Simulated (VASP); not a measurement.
# CdAg (Pm-3m) in VASP: notebook

Runs on CdAg. Level: PBEsol. Tasks: single point.

Program: VASP 6.6.1. These are calculated values, not measurements. Logs are shortened: lines on timing, memory, paths and dates and some standing lists are left out, and cuts for length are marked.

## (1) The cell of the first run

Symmetry: Pm-3m, No. 221, cubic system. The conventional cell has a = 3.321 Å, b = 3.321 Å, c = 3.321 Å, α = 90.00°, β = 90.00°, γ = 90.00°. Within 3.8 Å of Cd (site symmetry m-3m) lie 8 Ag at 2.88 Å and 6 Cd at 3.32 Å. Ag (site symmetry m-3m) has 8 Cd at 2.88 Å and 6 Ag at 3.32 Å within 3.8 Å.

## (2) Single point, PBEsol (18.31 Å³/atom)

The input, INCAR:

```
SYSTEM = CdAg
PREC = Accurate
ENCUT = 500
EDIFF = 1E-6
ISMEAR = 0
SIGMA = 0.05
LREAL = .FALSE.
LASPH = .TRUE.
NELM = 120
ALGO = Normal
ISIF = 2
LWAVE = .FALSE.
LCHARG = .FALSE.
GGA = PS
NBANDS = 18
GGA_COMPAT = .FALSE.
```

The input, KPOINTS:

```
regular mesh
0
G
  10 10 10
  0 0 0
```

The input, POSCAR:

```
CdAg
1.0
    3.3209829363      0.0000000000      0.0000000000
    0.0000000000      3.3209829363      0.0000000000
    0.0000000000      0.0000000000      3.3209829363
Cd Ag
1 1
Direct
    0.5000000000      0.5000000000      0.5000000000
    0.0000000000      0.0000000000      0.0000000000
```

Potentials or basis: VASP PAW PBE potentials, release 64 (Cd, Ag).

Command:

```sh
> cat potpaw_PBE.64/Cd/POTCAR potpaw_PBE.64/Ag/POTCAR > POTCAR
> mpirun -np 1 vasp_std > vasp.out
```

OUTCAR:

```text
SYSTEM = CdAg
   PREC = Accurate
   ENCUT = 500
   EDIFF = 1E-6
   ISMEAR = 0
   LREAL = .FALSE.
   LASPH = .TRUE.
   NELM = 120
   ISIF = 2
   GGA = PS

 ion  position               nearest neighbor table
   1  0.500  0.500  0.500-   2 2.88   2 2.88   2 2.88   2 2.88   2 2.88   2 2.88   2 2.88   2 2.88

   2  0.000  0.000  0.000-   1 2.88   1 2.88   1 2.88   1 2.88   1 2.88   1 2.88   1 2.88   1 2.88

  LATTYP: Found a simple cubic cell.
 ALAT       =     3.3209829363

  Lattice vectors:

 A1 = (   3.3209829363,   0.0000000000,   0.0000000000)
 A2 = (   0.0000000000,   3.3209829363,   0.0000000000)
 A3 = (   0.0000000000,   0.0000000000,   3.3209829363)

Analysis of symmetry for initial positions (statically):
=====================================================================
 Subroutine PRICEL returns:
 Original cell was already a primitive cell.

 Routine SETGRP: Setting up the symmetry group for a
 simple cubic supercell.

 Subroutine GETGRP returns: Found 48 space group operations
 (whereof 48 operations were pure point group operations)
 out of a pool of 48 trial point group operations.

The static configuration has the point symmetry O_h .

Analysis of symmetry for dynamics (positions and initial velocities):
=====================================================================
 Subroutine PRICEL returns:
 Original cell was already a primitive cell.

 Routine SETGRP: Setting up the symmetry group for a
 simple cubic supercell.

 Subroutine GETGRP returns: Found 48 space group operations
 (whereof 48 operations were pure point group operations)
 out of a pool of 48 trial point group operations.

The dynamic configuration has the point symmetry O_h .

 Subroutine INISYM returns: Found 48 space group operations
 (whereof 48 operations are pure point group operations),
 and found     1 'primitive' translations

----------------------------------------------------------------------------------------

                                     Primitive cell

  volume of cell :      36.6269

  direct lattice vectors                    reciprocal lattice vectors
     3.320982936  0.000000000  0.000000000     0.301115669  0.000000000  0.000000000
     0.000000000  3.320982936  0.000000000     0.000000000  0.301115669  0.000000000
     0.000000000  0.000000000  3.320982936     0.000000000  0.000000000  0.301115669

  length of vectors
     3.320982936  3.320982936  3.320982936     0.301115669  0.301115669  0.301115669

  position of ions in fractional coordinates (direct lattice)
     0.500000000  0.500000000  0.500000000
     0.000000000  0.000000000  0.000000000

  ion indices of the primitive-cell ions
   primitive index   ion index
                 1           1
                 2           2

----------------------------------------------------------------------------------------

 KPOINTS: regular mesh

Automatic generation of k-mesh.
 Grid dimensions read from file:
 generate k-points for:   10   10   10

 Generating k-lattice:

  Cartesian coordinates                     Fractional coordinates (reciprocal lattice)
     0.030111567  0.000000000  0.000000000     0.100000000  0.000000000  0.000000000
     0.000000000  0.030111567  0.000000000     0.000000000  0.100000000  0.000000000
     0.000000000  0.000000000  0.030111567     0.000000000  0.000000000  0.100000000

  Length of vectors
     0.030111567  0.030111567  0.030111567

  Shift w.r.t. Gamma in fractional coordinates (k-lattice)
     0.000000000  0.000000000  0.000000000

 Subroutine IBZKPT returns following result:
 ===========================================

 Found     56 irreducible k-points:

 Following reciprocal coordinates:
            Coordinates               Weight
  0.000000  0.000000  0.000000      1.000000
  0.100000  0.000000  0.000000      6.000000
  0.200000  0.000000  0.000000      6.000000
  0.300000  0.000000  0.000000      6.000000
  0.400000  0.000000  0.000000      6.000000
  0.500000  0.000000  0.000000      3.000000
[... 16 lines left out ...]
  0.200000  0.100000  0.100000     24.000000
  0.300000  0.100000  0.100000     24.000000
 [... further k-points ...]
   k-points           NKPTS =     56   k-points in BZ     NKDIM =     56   number of bands    NBANDS=     18
   number of dos      NEDOS =    301   number of ions     NIONS =      2
   total plane-waves  NPLWV =  13824
   dimension x,y,z NGX =    24 NGY =   24 NGZ =   24
   dimension x,y,z NGXF=    48 NGYF=   48 NGZF=   48
   ions per type =               1   1
   NGX,Y,Z   is equivalent  to a cutoff of  12.01, 12.01, 12.01 a.u.
   NGXF,Y,Z  is equivalent  to a cutoff of  24.03, 24.03, 24.03 a.u.
 SYSTEM =  CdAg
   PREC   = accura    normal or accurate (medium, high low for compatibility)
   ISTART =      0    job   : 0-new  1-cont  2-samecut
   ICHARG =      2    charge: 1-file 2-atom 10-const
   ISPIN  =      1    spin polarized calculation?
   LNONCOLLINEAR =      F non collinear calculations
   LSORBIT =      F    spin-orbit coupling
   LASPH  =      T    aspherical Exc in radial PAW
   ENCUT  =  500.0 eV  36.75 Ry    6.06 a.u.   6.05  6.05  6.05*2*pi/ulx,y,z
   NELM   =    120;   NELMIN=  2; NELMDL= -5     # of ELM steps
   EDIFF  = 0.1E-05   stopping-criterion for ELM
   LREAL  =      F    real-space projection
   EDIFFG = 0.1E-04   stopping-criterion for IOM
   NSW    =      0    number of steps for IOM
   IBRION =     -1    ionic relax: 0-MD 1-quasi-New 2-CG
   NFREE  =      0    steps in history (QN), initial steepest desc. (CG)
   ISIF   =      2    stress and relaxation
   ISYM   =      2    0-nonsym 1-usesym 2-fastsym
   POTIM  = 0.5000    time-step for ionic-motion
   TEBEG  =    0.0;   TEEND  =   0.0 temperature during run
   PSTRESS=    0.0 pullay stress
   NELECT =      23.0000    total number of electrons
   NUPDOWN=      -1.0000    fix difference up-down
   EMIN   =  10.00;   EMAX   =-10.00  energy-range for DOS
   EFERMI =   0.00;   METHOD = LEGACY
   ISMEAR =     0;   SIGMA  =   0.05  broadening in eV -4-tet -1-fermi 0-gaus
   EFERMI_NEDOS =   21; number of points for ismear=-14 and -15
   IALGO  =     38    algorithm
   IMIX   =      4    mixing-type and parameters
     AMIX     =   0.40;   BMIX     =  1.00
     AMIX_MAG =   1.60;   BMIX_MAG =  1.00
  volume/ion in A,a.u.               =      18.31       123.59
  Fermi-wavevector in a.u.,A,eV,Ry     =   1.401901  2.649209 26.739904  1.965327
  Thomas-Fermi vector in A             =   2.524717
   LORBIT       =      0    0 simple, 1 ext, 2 COOP (PROOUT), +10 PAW based schemes
   GGA     = PS    functional components
   LHFCALC =     F    Hartree Fock is set to
   AEXX    =    0.0000 exact exchange contribution
   IVDW    =     0    specifies the selected vdW correction
   LEPSILON=     F    determine dielectric tensor
   LRPA    =     F    only Hartree local field effects (RPA)
 non-spin polarized calculation
 Gauss-broadening in eV      SIGMA  =   0.05
  energy-cutoff  :      500.00
  volume of cell :       36.63
 maximum number of plane-waves:       952
   NGX = 13   NGY = 13   NGZ = 13

 number of electron      23.0000009 magnetization

 Free energy of the ion-electron system (eV)
  ---------------------------------------------------
  ext. energy  EPLUGINS =         0.00000000
  ---------------------------------------------------
  free energy    TOTEN  =        -4.64797985 eV

  energy without entropy =       -4.64723130  energy(sigma->0) =       -4.64760557

 E-fermi :   5.7794     XC(G=0): -12.0715

 val. band max:        5.7285757893   @ k =   0.4000   0.3000   0.2000
 cond. band min:       5.8009749111   @ k =   0.4000   0.4000   0.4000
 fundamental gap:      0.0723991218
 Fermi energy:         5.7794120821

 k-point     1 :       0.0000    0.0000    0.0000
  band No.  band energies     occupation
      1      -3.6655      2.00000
      2      -3.6655      2.00000
      3      -3.1496      2.00000
      4      -2.9367      2.00000
      5      -2.9367      2.00000
      6      -2.9367      2.00000
[... 10 lines left out ...]
     17      16.6112      0.00000
     18      22.6985      0.00000

 k-point     2 :       0.1000    0.0000    0.0000
  band No.  band energies     occupation
      1      -3.6438      2.00000
      2      -3.6131      2.00000
      3      -2.9925      2.00000
      4      -2.9494      2.00000
      5      -2.9494      2.00000
      6      -2.9246      2.00000
[... 10 lines left out ...]
     17      17.6310      0.00000
     18      22.0830      0.00000

 k-point     3 :       0.2000    0.0000    0.0000
  band No.  band energies     occupation
      1      -3.5858      2.00000
      2      -3.4839      2.00000
      3      -2.9824      2.00000
      4      -2.9824      2.00000
      5      -2.8923      2.00000
      6      -2.5191      2.00000
[... 10 lines left out ...]
     17      20.2581      0.00000
     18      20.9407      0.00000

 k-point     4 :       0.3000    0.0000    0.0000
  band No.  band energies     occupation
      1      -3.5112      2.00000
      2      -3.3306      2.00000
      3      -3.0228      2.00000
      4      -3.0228      2.00000
      5      -2.8516      2.00000
      6      -1.7596      2.00000
[... 375 lines left out ...]
      4      -2.9809      2.00000
      5      -2.9809      2.00000
      6      -2.6164      2.00000
[... 10 lines left out ...]
     17      17.7835      0.00000
     18      21.1614      0.00000

 k-point    23 :       0.2000    0.1000    0.1000
  band No.  band energies     occupation
      1      -3.5050      2.00000
      2      -3.4175      2.00000
      3      -3.0649      2.00000
      4      -3.0181      2.00000
      5      -2.9399      2.00000
      6      -2.1607      2.00000
[... 10 lines left out ...]
     17      19.5543      0.00000
     18      19.8313      0.00000

 k-point    24 :       0.3000    0.1000    0.1000
  band No.  band energies     occupation
      1      -3.4417      2.00000
      2      -3.2608      2.00000
      3      -3.1349      2.00000
      4      -3.0643      2.00000
      5      -2.9147      2.00000
      6      -1.4363      2.00000
[... 10 lines left out ...]
     17      18.1369      0.00000
     18      18.5747      0.00000

 [... further k-points ...]

------------------------ aborting loop because EDIFF is reached ----------------------------------------

  FORCE on cell =-STRESS in cart. coord.  units (eV):
  Direction    XX          YY          ZZ          XY          YZ          ZX
  --------------------------------------------------------------------------------------
  -------------------------------------------------------------------------------------
  Total       -0.1690802     -0.1690802     -0.1690802      0.0000000      0.0000000      0.0000000
  in kB       -7.3961103     -7.3961103     -7.3961103      0.0000000      0.0000000      0.0000000
  external PRESSURE =      -7.3961103 kB  Pullay stress =       0.0000000 kB

 VOLUME and BASIS-vectors are now :
 -----------------------------------------------------------------------------
  energy-cutoff  :      500.00
  volume of cell :       36.63
      direct lattice vectors                 reciprocal lattice vectors
     3.320982936  0.000000000  0.000000000     0.301115669  0.000000000  0.000000000
     0.000000000  3.320982936  0.000000000     0.000000000  0.301115669  0.000000000
     0.000000000  0.000000000  3.320982936     0.000000000  0.000000000  0.301115669

 POSITION                                       TOTAL-FORCE (eV/Angst)
 -----------------------------------------------------------------------------------
      1.66049      1.66049      1.66049         0.000000      0.000000      0.000000
      0.00000      0.00000      0.00000         0.000000      0.000000      0.000000
 -----------------------------------------------------------------------------------
    total drift:                                0.000000      0.000000     -0.000000

  FREE ENERGIE OF THE ION-ELECTRON SYSTEM (eV)
  ---------------------------------------------------
  free  energy   TOTEN  =        -4.6479798486 eV

  energy  without entropy=       -4.6472313009  energy(sigma->0) =       -4.64760557
```

Run time: 15 s. Hardware: 1 thread of Intel Xeon (Emerald Rapids), shared host; peak memory 0.16 GiB.

What came out:

```
Free energy            : -4.6480 eV
Pressure               : -0.7 GPa
Band gap on the k mesh : zero (an odd number of electrons rules out a gap without spin polarisation)
```

Caveat: the PAW data sets were made with another functional, which shifts forces and pressure a little.

## (3) Single point, PBEsol

This run uses another cell than the first one, of 18.65 Å³/atom.

The input, INCAR:

```
SYSTEM = CdAg
PREC     = Accurate       ! precision mode
ENCUT    = 500            ! plane-wave cutoff, eV
EDIFF    = 1E-6           ! SCF threshold, eV
ISMEAR   = 0              ! smearing method
SIGMA    = 0.05           ! smearing width, eV
LREAL    = .FALSE.        ! projectors in reciprocal space
LASPH    = .TRUE.         ! aspherical terms in the spheres
NELM     = 120            ! most SCF steps
ALGO     = Normal         ! electronic algorithm
ISIF     = 2              ! what is computed and relaxed
LWAVE    = .FALSE.        ! write WAVECAR
LCHARG   = .TRUE.         ! write CHGCAR
GGA      = PS             ! functional
LELF     = .TRUE.         ! ELF
LVHAR    = .TRUE.       
NBANDS   = 18             ! bands
GGA_COMPAT= .FALSE.
```

KPOINTS is that of step 2.

The input, POSCAR:

```
CdAg
1.0
    3.3410632042      0.0000000000      0.0000000000
    0.0000000000      3.3410632042      0.0000000000
    0.0000000000      0.0000000000      3.3410632042
Cd Ag
1 1
Direct
    0.5000000000      0.5000000000      0.5000000000
    0.0000000000      0.0000000000      0.0000000000
```

Potentials or basis: VASP PAW PBE potentials, release 64 (Cd, Ag).

Command:

```sh
> cat potpaw_PBE.64/Cd/POTCAR potpaw_PBE.64/Ag/POTCAR > POTCAR
> mpirun -np 1 vasp_std > vasp.out
```

Wall time 13 s (1 thread of Intel Xeon 8481C, shared host); peak memory 0.16 GiB.

It converged, with:

```yaml
Free_energy: -4.6416 eV
Pressure: -2.3 GPa
Band_gap_on_the_k_mesh: zero (an odd number of electrons rules out a gap without spin polarisation)
```

Levels at points of the mesh, in eV from the Fermi level:
```csv
k point,band 10,band 11,band 12,band 13,band 14,band 15
"(0.00, 0.00, 0.00)",-4.30,-4.30,4.97,4.97,4.97,9.44
"(0.50, 0.00, 0.00)",-4.72,-4.46,-2.88,10.21,10.21,10.60
"(0.50, 0.50, 0.00)",-4.05,-1.46,-1.46,1.33,1.79,11.16
"(0.50, 0.50, 0.50)",-4.03,2.29,4.09,4.09,4.09,4.24
```

Caveat: the PAW data sets were made with another functional, which shifts forces and pressure a little.

The gap in the log of VASP goes by the Fermi energy; the results here count the filled bands.